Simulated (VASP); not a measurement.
# Sc6Te2Ru (P-62m) in VASP: a series of runs, part 2 of 2

VASP 6.6.1. The steps go on from the part before.

### Step 3. Single point, PBEsol (22.57 Å³/atom)

This run uses another cell than the first one, of 22.57 Å³/atom.

Input file INCAR:

```
SYSTEM = Sc6Te2Ru
ALGO = Fast
EDIFF = 1E-6
ENCUT = 520
GGA = PS
ISIF = 2
ISMEAR = 0
LASPH = .TRUE.
LCHARG = .FALSE.
LREAL = .FALSE.
LWAVE = .FALSE.
NBANDS = 56
NELM = 100
PREC = Accurate
SIGMA = 0.1
```

Input file KPOINTS:

```
k-points
0
G
  6 6 10
  0 0 0
```

Input file POSCAR:

```
Sc6Te2Ru
1.0
    7.7998260432      0.0000000000      0.0000000000
   -3.8999130216      6.7548474985      0.0000000000
    0.0000000000      0.0000000000      3.8551205843
Sc Te Ru
6 2 1
Direct
    0.2364933771      0.0000000000      0.5000000000
    0.0000000000      0.2364933771      0.5000000000
    0.7635066229      0.7635066229      0.5000000000
    0.6142628842      0.0000000000      0.0000000000
    0.0000000000      0.6142628842      0.0000000000
    0.3857371158      0.3857371158      0.0000000000
    0.3333333333      0.6666666667      0.5000000000
    0.6666666667      0.3333333333      0.5000000000
    0.0000000000      0.0000000000      0.0000000000
```

Potentials or basis: VASP PAW PBE potentials, release 64 (Sc_sv, Te, Ru_pv).

The run is started by

```sh
$ cat potpaw_PBE.64/Sc_sv/POTCAR potpaw_PBE.64/Te/POTCAR potpaw_PBE.64/Ru_pv/POTCAR > POTCAR
$ mpirun -np 1 vasp_std > vasp.out
```

OUTCAR:

```text
SYSTEM = Sc6Te2Ru
   EDIFF = 1E-6
   ENCUT = 520
   GGA = PS
   ISIF = 2
   ISMEAR = 0
   LASPH = .TRUE.
   LREAL = .FALSE.
   NELM = 100
   PREC = Accurate

 ion  position               nearest neighbor table
   1  0.236  0.000  0.500-   9 2.67   9 2.67   7 3.05   8 3.05   2 3.19   3 3.19   5 3.26   5 3.26
                             6 3.26   6 3.26
   2  0.000  0.236  0.500-   9 2.67   9 2.67   8 3.05   7 3.05   3 3.19   1 3.19   4 3.26   4 3.26
                             6 3.26   6 3.26
   3  0.764  0.764  0.500-   9 2.67   9 2.67   8 3.05   7 3.05   2 3.19   1 3.19   4 3.26   4 3.26
                             5 3.26   5 3.26
   4  0.614  0.000  0.000-   9 3.01   8 3.10   8 3.10   7 3.10   7 3.10   2 3.26   3 3.26   3 3.26
                             2 3.26
   5  0.000  0.614  0.000-   9 3.01   7 3.10   7 3.10   8 3.10   8 3.10   1 3.26   1 3.26   3 3.26
                             3 3.26
   6  0.386  0.386  0.000-   9 3.01   7 3.10   7 3.10   8 3.10   8 3.10   1 3.26   1 3.26   2 3.26
                             2 3.26
   7  0.333  0.667  0.500-   1 3.05   2 3.05   3 3.05   5 3.10   5 3.10   4 3.10   4 3.10   6 3.10
                             6 3.10
   8  0.667  0.333  0.500-   2 3.05   1 3.05   3 3.05   4 3.10   4 3.10   5 3.10   5 3.10   6 3.10
[... 218 lines left out ...]
      6     -42.9599      2.00000
[... 1405 lines left out ...]
     55       7.7340      0.00000
     56       8.2618      0.00000

 [... further k-points ...]

------------------------ aborting loop because EDIFF is reached ----------------------------------------

  FORCE on cell =-STRESS in cart. coord.  units (eV):
  Direction    XX          YY          ZZ          XY          YZ          ZX
  --------------------------------------------------------------------------------------
  -------------------------------------------------------------------------------------
  Total       -4.8663850     -4.8663850     -4.8519280      0.0000000     -0.0000000      0.0000000
  in kB      -38.3865086    -38.3865086    -38.2724703      0.0000000     -0.0000000      0.0000000
  external PRESSURE =     -38.3484959 kB  Pullay stress =       0.0000000 kB

 VOLUME and BASIS-vectors are now :
 -----------------------------------------------------------------------------
  energy-cutoff  :      520.00
  volume of cell :      203.11
      direct lattice vectors                 reciprocal lattice vectors
     7.799826043  0.000000000  0.000000000     0.128207988  0.074020916  0.000000000
    -3.899913022  6.754847499  0.000000000     0.000000000  0.148041832  0.000000000
     0.000000000  0.000000000  3.855120584     0.000000000  0.000000000  0.259395258

 POSITION                                       TOTAL-FORCE (eV/Angst)
 -----------------------------------------------------------------------------------
      1.84461      0.00000      1.92756         0.014713      0.000000      0.000000
     -0.92230      1.59748      1.92756        -0.007357      0.012742     -0.000000
      2.97761      5.15737      1.92756        -0.007357     -0.012742     -0.000000
      4.79114      0.00000      0.00000         0.005753      0.000000      0.000000
     -2.39557      4.14925      0.00000        -0.002877      0.004983     -0.000000
      1.50434      2.60560      0.00000        -0.002877     -0.004983      0.000000
     -0.00000      4.50323      1.92756        -0.000000     -0.000000     -0.000000
      3.89991      2.25162      1.92756        -0.000000      0.000000     -0.000000
      0.00000      0.00000      0.00000        -0.000000     -0.000000     -0.000000
 -----------------------------------------------------------------------------------
    total drift:                                0.000001      0.000002     -0.000000

  FREE ENERGIE OF THE ION-ELECTRON SYSTEM (eV)
  ---------------------------------------------------
  free  energy   TOTEN  =       -63.5566686767 eV

  energy  without entropy=      -63.5086610187  energy(sigma->0) =      -63.53266485
```

It took 14 min on 1 thread of AMD EPYC 9R14 (Zen 4), shared host; peak memory 0.55 GiB.

What came out:

```yaml
Free_energy: -63.5567 eV
Pressure: -3.8 GPa
Largest_force: 0.015 eV/Å
Band_gap_on_the_k_mesh: zero (bands 46 and 47 overlap by 0.51 eV)
```

Forces on the atoms (eV/Å):
```
Sc   0.015  0.000  0.000
Sc  -0.007  0.013  0.000
Sc  -0.007 -0.013  0.000
Sc   0.006  0.000  0.000
Sc  -0.003  0.005  0.000
Sc  -0.003 -0.005  0.000
Te   0.000  0.000  0.000
Te   0.000  0.000  0.000
Ru   0.000  0.000  0.000
```

Levels at points of the mesh, in eV from the Fermi level:
```csv
k point,band 42,band 43,band 44,band 45,band 46,band 47,band 48,band 49,band 50,band 51
"(0.00, 0.00, 0.00)",-1.60,-1.60,-1.01,0.27,0.27,0.82,0.83,0.97,1.05,1.13
"(0.50, 0.00, 0.00)",-1.51,-1.31,-0.61,-0.49,-0.39,0.66,0.80,1.01,1.02,1.19
"(0.00, 0.00, 0.50)",-1.39,-0.47,-0.47,-0.26,-0.26,-0.24,0.46,0.46,0.58,0.58
"(0.50, 0.00, 0.50)",-1.34,-0.98,-0.57,-0.33,-0.31,-0.07,0.11,0.25,0.39,0.41
```

Caveat: the cell stands under tension; the PAW data sets were made with another functional, which shifts forces and pressure a little; spin-orbit coupling is left out, which moves the levels of the heavy elements.

### Step 4. Single point, PBEsol

This run uses another cell than the first one, of 21.29 Å³/atom.

Input file INCAR:

```
PREC = Accurate
ENCUT = 520
EDIFF = 1E-6
ISMEAR = 0
SIGMA = 0.1
LREAL = False
LASPH = True
NELM = 80
ALGO = Fast
ISIF = 2
LWAVE = False
LCHARG = True
GGA = PS
LELF = True
LVHAR = True
NBANDS = 56
```

Input file KPOINTS:

```
Automatic mesh
0
Gamma
  6 6 10
```

Input file POSCAR:

```
Sc6Te2Ru
1.0
    7.6641580069      0.0000000000      0.0000000000
   -3.8320790035      6.6373555326      0.0000000000
    0.0000000000      0.0000000000      3.7668041128
Sc Te Ru
6 2 1
Direct
    0.2396484223      0.0000000000      0.5000000000
    0.0000000000      0.2396484223      0.5000000000
    0.7603515777      0.7603515777      0.5000000000
    0.6109686146      0.0000000000      0.0000000000
    0.0000000000      0.6109686146      0.0000000000
    0.3890313854      0.3890313854      0.0000000000
    0.3333333333      0.6666666667      0.5000000000
    0.6666666667      0.3333333333      0.5000000000
    0.0000000000      0.0000000000      0.0000000000
```

The run is started by

```sh
$ cat potpaw_PBE.64/Sc_sv/POTCAR potpaw_PBE.64/Te/POTCAR potpaw_PBE.64/Ru_pv/POTCAR > POTCAR
$ mpirun -np 1 vasp_std > vasp.out
```

Run time: 7.1 min. Hardware: 1 thread of Intel Xeon 6975P-C (Granite Rapids), shared host; peak memory 0.57 GiB.

Results (log left out):

```
Free energy            : -63.6928 eV
Pressure               : 0.2 GPa
Largest force          : 0.014 eV/Å
Band gap on the k mesh : zero (bands 46 and 47 overlap by 0.53 eV)
```

Forces on the atoms (eV/Å):
```
Sc   0.014  0.000  0.000
Sc  -0.007  0.012  0.000
Sc  -0.007 -0.012  0.000
Sc  -0.001  0.000  0.000
Sc   0.001 -0.001  0.000
Sc   0.001  0.001  0.000
Te   0.000  0.000  0.000
Te   0.000  0.000  0.000
Ru   0.000  0.000  0.000
```

Levels at points of the mesh, in eV from the Fermi level:
| k point | band 43 | band 44 | band 45 | band 46 | band 47 | band 48 | band 49 | band 50 |
| --- | --- | --- | --- | --- | --- | --- | --- | --- |
| (0.00, 0.00, 0.00) | -1.64 | -1.07 | 0.28 | 0.28 | 0.88 | 0.90 | 1.13 | 1.13 |
| (0.50, 0.00, 0.00) | -1.31 | -0.63 | -0.47 | -0.44 | 0.72 | 0.89 | 1.06 | 1.09 |
| (0.00, 0.00, 0.50) | -0.49 | -0.49 | -0.25 | -0.25 | -0.25 | 0.50 | 0.50 | 0.62 |
| (0.50, 0.00, 0.50) | -0.95 | -0.58 | -0.34 | -0.29 | -0.12 | 0.10 | 0.30 | 0.42 |

Caveat: the PAW data sets were made with another functional, which shifts forces and pressure a little; spin-orbit coupling is left out, which moves the levels of the heavy elements.

### Step 5. Single point, PBEsol

This run uses another cell than the first one, of 21.29 Å³/atom.

Input file INCAR:

```
SYSTEM = Sc6Te2Ru
  PREC = Accurate
  ENCUT = 520
  EDIFF = 1E-6
  ISMEAR = 0
  SIGMA = 0.1
  LREAL = .False.
  LASPH = .True.
  NELM = 60
  ALGO = Fast
  ISIF = 2
  LWAVE = .False.
  LCHARG = .True.
  GGA = PS
  LELF = .True.
  LVHAR = .True.
  NBANDS = 56
```

Input file KPOINTS:

```
Automatic mesh
0
Gamma
  6 6 10
  0 0 0
```

POSCAR is that of step 4.

The run is started by

```sh
$ cat potpaw_PBE.64/Sc_sv/POTCAR potpaw_PBE.64/Te/POTCAR potpaw_PBE.64/Ru_pv/POTCAR > POTCAR
$ mpirun -np 1 vasp_std > vasp.out
```

Wall time 6.3 min (1 thread of Intel Xeon 6975P-C (Granite Rapids), shared host); peak memory 0.56 GiB.

The run converged. Its results:

```yaml
Free_energy: -63.6928 eV
Pressure: 0.2 GPa
Largest_force: 0.014 eV/Å
Band_gap_on_the_k_mesh: zero (bands 46 and 47 overlap by 0.53 eV)
```

Forces on the atoms (eV/Å):
```
Sc   0.014  0.000  0.000
Sc  -0.007  0.012  0.000
Sc  -0.007 -0.012  0.000
Sc  -0.001  0.000  0.000
Sc   0.001 -0.001  0.000
Sc   0.001  0.001  0.000
Te   0.000  0.000  0.000
Te   0.000  0.000  0.000
Ru   0.000  0.000  0.000
```

Levels at points of the mesh, in eV from the Fermi level:
| k point | band 44 | band 45 | band 46 | band 47 | band 48 | band 49 |
| --- | --- | --- | --- | --- | --- | --- |
| (0.00, 0.00, 0.00) | -1.07 | 0.28 | 0.28 | 0.88 | 0.90 | 1.13 |
| (0.50, 0.00, 0.00) | -0.63 | -0.47 | -0.44 | 0.72 | 0.89 | 1.06 |
| (0.00, 0.00, 0.50) | -0.49 | -0.25 | -0.25 | -0.25 | 0.50 | 0.50 |
| (0.50, 0.00, 0.50) | -0.58 | -0.34 | -0.29 | -0.12 | 0.10 | 0.30 |

Caveat: the PAW data sets were made with another functional, which shifts forces and pressure a little; spin-orbit coupling is left out, which moves the levels of the heavy elements.

### Step 6. Summary

```tsv
cell	gap on the mesh (eV)	pressure (GPa)	largest force (eV/Å)
a = 7.734, b = 7.734, c = 3.810 Å, angles 90.0, 90.0, 120.0°, 9 atoms, atomic positions A	none	-2.0	0.02
a = 7.800, b = 7.800, c = 3.855 Å, angles 90.0, 90.0, 120.0°, 9 atoms, atomic positions B	none	-3.8	0.01
a = 7.664, b = 7.664, c = 3.767 Å, angles 90.0, 90.0, 120.0°, 9 atoms, atomic positions C	none	0.2	0.01
```

Alike in all rows: task single point; level PBEsol; potentials or basis VASP PAW PBE potentials, release 64 (Sc_sv, Te, Ru_pv); no spin polarisation; k mesh 6 × 6 × 10; cutoff (eV) 520; smearing gaussian 0.1 eV.

Caveats: the PAW data sets were made with another functional, which shifts forces and pressure a little; spin-orbit coupling is left out, which moves the levels of the heavy elements; the cell stands under tension (at least some runs).

Total energies depend on the potentials used, so only differences within one code and one set of settings carry meaning.
